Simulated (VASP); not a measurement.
# TaRe (Cm) in VASP: single point with r2SCAN

Aim: the single point of TaRe with r2SCAN.

Everything below comes from runs of VASP 6.6.1. Logs are shortened: lines on timing, memory, paths and dates and some standing lists are left out, and cuts for length are marked.

**1. The cell of the first run**

It takes space group Cm (No. 8, monoclinic). Conventional cell: a = 3.193 Å, b = 4.579 Å, c = 4.444 Å, α = 90.00°, β = 90.00°, γ = 90.00°. Ta (site symmetry m) has 1 Re at 1.75 Å within 2.3 Å. Within 2.3 Å of Re (site symmetry m) lie 1 Ta at 1.75 Å.

**2. Single point, r2SCAN (shortest bond scaled by 0.64)**

Contents of POSCAR:

```
TaRe
1.0
    1.5963327900     -2.2893158474      0.0000000000
    1.5963327900      2.2893158474      0.0000000000
    0.0000000000      0.0000000000      4.4440933868
Ta Re
1 1
Direct
    0.4100000000      0.4100000000      0.4100000000
    0.0900000000      0.0900000000      0.0900000000
```

Contents of INCAR.step1:

```
  PREC = Accurate
  ENCUT = 660
  ISMEAR = -1
  SIGMA = 0.05
  LREAL = False
  LASPH = True
  NELM = 120
  NBANDS = 16
  GGA = PE
  ALGO = Normal
  EDIFF = 1E-5
  LWAVE = True
  LCHARG = False
  GGA_COMPAT = False
```

Contents of INCAR.step2:

```
  PREC = Accurate
  ENCUT = 660
  EDIFF = 1E-6
  ISMEAR = -1
  SIGMA = 0.05
  LREAL = False
  LASPH = True
  NELM = 120
  ALGO = Normal
  ISIF = 2
  LWAVE = False
  LCHARG = False
  METAGGA = R2SCAN
  LMIXTAU = True
  NBANDS = 16
  ISTART = 1
  GGA_COMPAT = False
```

Contents of KPOINTS:

```
Automatic mesh
0
Gamma
  11 11 7
```

Potentials or basis: VASP PAW PBE potentials, release 64 (Ta_pv, Re).

Run with:

```bash
cat potpaw_PBE.64/Ta_pv/POTCAR potpaw_PBE.64/Re/POTCAR > POTCAR
cp INCAR.step1 INCAR
mpirun -np 1 vasp_std > vasp.out
cp INCAR.step2 INCAR
mpirun -np 1 vasp_std > vasp.out
```

OUTCAR:

```text
PREC = Accurate
   ENCUT = 660
   EDIFF = 1E-6
   ISMEAR = -1
   LREAL = False
   LASPH = True
   NELM = 120
   ISIF = 2
   METAGGA = R2SCAN
   ISTART = 1

 ion  position               nearest neighbor table
   1  0.410  0.410  0.410-   2 1.75   2 2.60   2 2.76   2 2.76   2 3.19
   2  0.090  0.090  0.090-   1 1.75   1 2.60   1 2.76   1 2.76   1 3.19

 -----------------------------------------------------------------------------
|                                                                             |
|           W    W    AA    RRRRR   N    N  II  N    N   GGGG   !!!           |
|           W    W   A  A   R    R  NN   N  II  NN   N  G    G  !!!           |
|           W    W  A    A  R    R  N N  N  II  N N  N  G       !!!           |
|           W WW W  AAAAAA  RRRRR   N  N N  II  N  N N  G  GGG   !            |
|           WW  WW  A    A  R   R   N   NN  II  N   NN  G    G                |
|           W    W  A    A  R    R  N    N  II  N    N   GGGG   !!!           |
|                                                                             |
|     The distance between some ions is very small. Please check the          |
|     nearest-neighbor list in the OUTCAR file.                               |
|     I HOPE YOU KNOW WHAT YOU ARE DOING!                                     |
|                                                                             |
 -----------------------------------------------------------------------------

  LATTYP: Found a base centered orthorhombic cell.
 ALAT       =     3.1926655800
 B/A-ratio  =     1.4341093923
 C/A-ratio  =     1.3919695864

  Lattice vectors:

 A1 = (   1.5963327900,  -2.2893158474,   0.0000000000)
 A2 = (   1.5963327900,   2.2893158474,   0.0000000000)
 A3 = (   0.0000000000,   0.0000000000,   4.4440933868)

Analysis of symmetry for initial positions (statically):
=====================================================================
 Subroutine PRICEL returns:
 Original cell was already a primitive cell.

 Routine SETGRP: Setting up the symmetry group for a
 base centered orthorhombic supercell.

 Subroutine GETGRP returns: Found  2 space group operations
 (whereof  2 operations were pure point group operations)
 out of a pool of  8 trial point group operations.

The static configuration has the point symmetry C_1h.

Analysis of symmetry for dynamics (positions and initial velocities):
=====================================================================
 Subroutine PRICEL returns:
 Original cell was already a primitive cell.

 Routine SETGRP: Setting up the symmetry group for a
 base centered orthorhombic supercell.

 Subroutine GETGRP returns: Found  2 space group operations
 (whereof  2 operations were pure point group operations)
 out of a pool of  8 trial point group operations.

The dynamic configuration has the point symmetry C_1h.

 Subroutine INISYM returns: Found  2 space group operations
 (whereof  2 operations are pure point group operations),
 and found     1 'primitive' translations

----------------------------------------------------------------------------------------

                                     Primitive cell

  volume of cell :      32.4820

  direct lattice vectors                    reciprocal lattice vectors
     1.596332790 -2.289315847  0.000000000     0.313217897 -0.218405862  0.000000000
     1.596332790  2.289315847  0.000000000     0.313217897  0.218405862  0.000000000
     0.000000000  0.000000000  4.444093387     0.000000000  0.000000000  0.225017774

  length of vectors
     2.790921967  2.790921967  4.444093387     0.381846267  0.381846267  0.225017774

  position of ions in fractional coordinates (direct lattice)
     0.410000000  0.410000000  0.410000000
     0.090000000  0.090000000  0.090000000

  ion indices of the primitive-cell ions
   primitive index   ion index
                 1           1
                 2           2

----------------------------------------------------------------------------------------

 KPOINTS: Automatic mesh

Automatic generation of k-mesh.
 Grid dimensions read from file:
 generate k-points for:   11   11    7

 Generating k-lattice:

  Cartesian coordinates                     Fractional coordinates (reciprocal lattice)
     0.028474354 -0.019855078  0.000000000     0.090909091  0.000000000  0.000000000
     0.028474354  0.019855078  0.000000000     0.000000000  0.090909091  0.000000000
     0.000000000  0.000000000  0.032145396     0.000000000  0.000000000  0.142857143

  Length of vectors
     0.034713297  0.034713297  0.032145396

  Shift w.r.t. Gamma in fractional coordinates (k-lattice)
     0.000000000  0.000000000  0.000000000

 Subroutine IBZKPT returns following result:
 ===========================================

 Found    234 irreducible k-points:

 Following reciprocal coordinates:
            Coordinates               Weight
  0.000000  0.000000  0.000000      1.000000
  0.090909 -0.000000  0.000000      4.000000
  0.181818  0.000000  0.000000      4.000000
  0.272727  0.000000  0.000000      4.000000
  0.363636  0.000000  0.000000      4.000000
  0.454545  0.000000  0.000000      4.000000
[... 16 lines left out ...]
 -0.272727  0.181818  0.000000      4.000000
 -0.181818  0.181818  0.000000      2.000000
 [... further k-points ...]
   k-points           NKPTS =    234   k-points in BZ     NKDIM =    234   number of bands    NBANDS=     16
   number of dos      NEDOS =    301   number of ions     NIONS =      2
   total plane-waves  NPLWV =  23040
   dimension x,y,z NGX =    24 NGY =   24 NGZ =   40
   dimension x,y,z NGXF=    48 NGYF=   48 NGZF=   80
   ions per type =               1   1
   NGX,Y,Z   is equivalent  to a cutoff of  14.30, 14.30, 14.96 a.u.
   NGXF,Y,Z  is equivalent  to a cutoff of  28.59, 28.59, 29.93 a.u.
 SYSTEM =  unknown system
   PREC   = accura    normal or accurate (medium, high low for compatibility)
   ISTART =      1    job   : 0-new  1-cont  2-samecut
   ICHARG =      0    charge: 1-file 2-atom 10-const
   ISPIN  =      1    spin polarized calculation?
   LNONCOLLINEAR =      F non collinear calculations
   LSORBIT =      F    spin-orbit coupling
   LASPH  =      T    aspherical Exc in radial PAW
   ENCUT  =  660.0 eV  48.51 Ry    6.96 a.u.   5.85  5.85  9.31*2*pi/ulx,y,z
   NELM   =    120;   NELMIN=  2; NELMDL=  0     # of ELM steps
   EDIFF  = 0.1E-05   stopping-criterion for ELM
   LREAL  =      F    real-space projection
   EDIFFG = 0.1E-04   stopping-criterion for IOM
   NSW    =      0    number of steps for IOM
   IBRION =     -1    ionic relax: 0-MD 1-quasi-New 2-CG
   NFREE  =      0    steps in history (QN), initial steepest desc. (CG)
   ISIF   =      2    stress and relaxation
   ISYM   =      2    0-nonsym 1-usesym 2-fastsym
   POTIM  = 0.5000    time-step for ionic-motion
   TEBEG  =    0.0;   TEEND  =   0.0 temperature during run
   PSTRESS=    0.0 pullay stress
   NELECT =      18.0000    total number of electrons
   NUPDOWN=      -1.0000    fix difference up-down
   EMIN   =  10.00;   EMAX   =-10.00  energy-range for DOS
   EFERMI =   0.00;   METHOD = LEGACY
   ISMEAR =    -1;   SIGMA  =   0.05  broadening in eV -4-tet -1-fermi 0-gaus
   EFERMI_NEDOS =   21; number of points for ismear=-14 and -15
   IALGO  =     38    algorithm
   IMIX   =      4    mixing-type and parameters
     AMIX     =   0.40;   BMIX     =  1.00
     AMIX_MAG =   1.60;   BMIX_MAG =  1.00
  volume/ion in A,a.u.               =      16.24       109.60
  Fermi-wavevector in a.u.,A,eV,Ry     =   1.344678  2.541073 24.601487  1.808158
  Thomas-Fermi vector in A             =   2.472652
   LORBIT       =      0    0 simple, 1 ext, 2 COOP (PROOUT), +10 PAW based schemes
   METAGGA = R2SCAN    functional components
   LHFCALC =     F    Hartree Fock is set to
   AEXX    =    0.0000 exact exchange contribution
   IVDW    =     0    specifies the selected vdW correction
   LEPSILON=     F    determine dielectric tensor
   LRPA    =     F    only Hartree local field effects (RPA)
 non-spin polarized calculation
  energy-cutoff  :      660.00
  volume of cell :       32.48
 maximum number of plane-waves:      1274
   NGX = 11   NGY = 11   NGZ = 19

 number of electron      18.0000000 magnetization

 Free energy of the ion-electron system (eV)
  ---------------------------------------------------
  ext. energy  EPLUGINS =         0.00000000
  ---------------------------------------------------
  free energy    TOTEN  =       -91.44143432 eV

  energy without entropy =      -91.42914824  energy(sigma->0) =      -91.43529128

 E-fermi :   7.0838     XC(G=0): -13.7936

 val. band max:        7.0658227938   @ k =   0.2727   0.1818   0.0000
 cond. band min:       7.0849665517   @ k =  -0.3636   0.0909   0.2857
 fundamental gap:      0.0191437579
 Fermi energy:         7.0838369915

 k-point     1 :       0.0000    0.0000    0.0000
  band No.  band energies     occupation
      1     -29.1808      2.00000
      2     -28.4017      2.00000
      3     -28.1317      2.00000
      4      -2.8446      2.00000
      5      -0.3582      2.00000
      6       0.9574      2.00000
[... 8 lines left out ...]
     15      15.6634      0.00000
     16      17.3780      0.00000

 k-point     2 :       0.0909   -0.0000    0.0000
  band No.  band energies     occupation
      1     -29.1798      2.00000
      2     -28.4391      2.00000
      3     -28.1810      2.00000
      4      -2.5453      2.00000
      5      -0.1317      2.00000
      6       0.9895      2.00000
[... 8 lines left out ...]
     15      15.6086      0.00000
     16      17.8248      0.00000

 k-point     3 :       0.1818    0.0000    0.0000
  band No.  band energies     occupation
      1     -29.1857      2.00000
      2     -28.5929      2.00000
      3     -28.2457      2.00000
      4      -1.7430      2.00000
      5       0.3315      2.00000
      6       1.1764      2.00000
[... 8 lines left out ...]
     15      15.8367      0.00000
     16      18.3895      0.00000
[... 362 lines left out ...]
 k-point    23 :      -0.2727    0.1818    0.0000
  band No.  band energies     occupation
      1     -29.1987      2.00000
      2     -28.8031      2.00000
      3     -28.4984      2.00000
      4      -0.2272      2.00000
      5       0.6122      2.00000
      6       1.1154      2.00000
[... 8 lines left out ...]
     15      16.3176      0.00000
     16      18.6606      0.00000

 k-point    24 :      -0.1818    0.1818    0.0000
  band No.  band energies     occupation
      1     -29.1773      2.00000
      2     -28.5591      2.00000
      3     -28.5108      2.00000
      4      -1.0908      2.00000
      5       0.2502      2.00000
      6       1.2417      2.00000
[... 8 lines left out ...]
     15      16.5102      0.00000
     16      17.5894      0.00000

 [... further k-points ...]

------------------------ aborting loop because EDIFF is reached ----------------------------------------

  FORCE on cell =-STRESS in cart. coord.  units (eV):
  Direction    XX          YY          ZZ          XY          YZ          ZX
  --------------------------------------------------------------------------------------
  -------------------------------------------------------------------------------------
  Total       29.1331579     12.3716652     36.8868480      0.0000000      0.0000000     23.3003659
  in kB     1436.9968748    610.2340246   1819.4486699      0.0000000      0.0000000   1149.2936367
  external PRESSURE =    1288.8931898 kB  Pullay stress =       0.0000000 kB

 VOLUME and BASIS-vectors are now :
 -----------------------------------------------------------------------------
  energy-cutoff  :      660.00
  volume of cell :       32.48
      direct lattice vectors                 reciprocal lattice vectors
     1.596332790 -2.289315847  0.000000000     0.313217897 -0.218405862  0.000000000
     1.596332790  2.289315847  0.000000000     0.313217897  0.218405862  0.000000000
     0.000000000  0.000000000  4.444093387     0.000000000  0.000000000  0.225017774

 POSITION                                       TOTAL-FORCE (eV/Angst)
 -----------------------------------------------------------------------------------
      1.30899      0.00000      1.82208        16.760185      0.000000     27.562880
      0.28734      0.00000      0.39997       -16.760185      0.000000    -27.562880
 -----------------------------------------------------------------------------------
    total drift:                               -0.001248      0.000000     -0.001256

  FREE ENERGIE OF THE ION-ELECTRON SYSTEM (eV)
  ---------------------------------------------------
  free  energy   TOTEN  =       -91.4414343215 eV

  energy  without entropy=      -91.4291482404  energy(sigma->0) =      -91.43529128
```

It took 13 min on 1 thread of Oxide Virtual Turin-like, shared host; peak memory 0.29 GiB.

Results:

```yaml
Free_energy: -91.4414 eV
Pressure: 128.9 GPa
Largest_force: 32.259 eV/Å
Band_gap_on_the_k_mesh: zero (bands 9 and 10 overlap by 3.14 eV)
```

Forces in eV/Å, atoms in the order of the input:
```
Ta   16.760   0.000  27.563
Re  -16.760   0.000 -27.563
```

Caveat: the cell differs from its parent crystal (shortest bond scaled by 0.64); atoms lie so close that the PAW spheres overlap strongly, which falsifies energies and pressures; the stress differs along the axes, from 61 to 182 GPa; the PAW data sets were made with another functional, which shifts forces and pressure a little; spin-orbit coupling is left out, which moves the levels of the heavy elements.
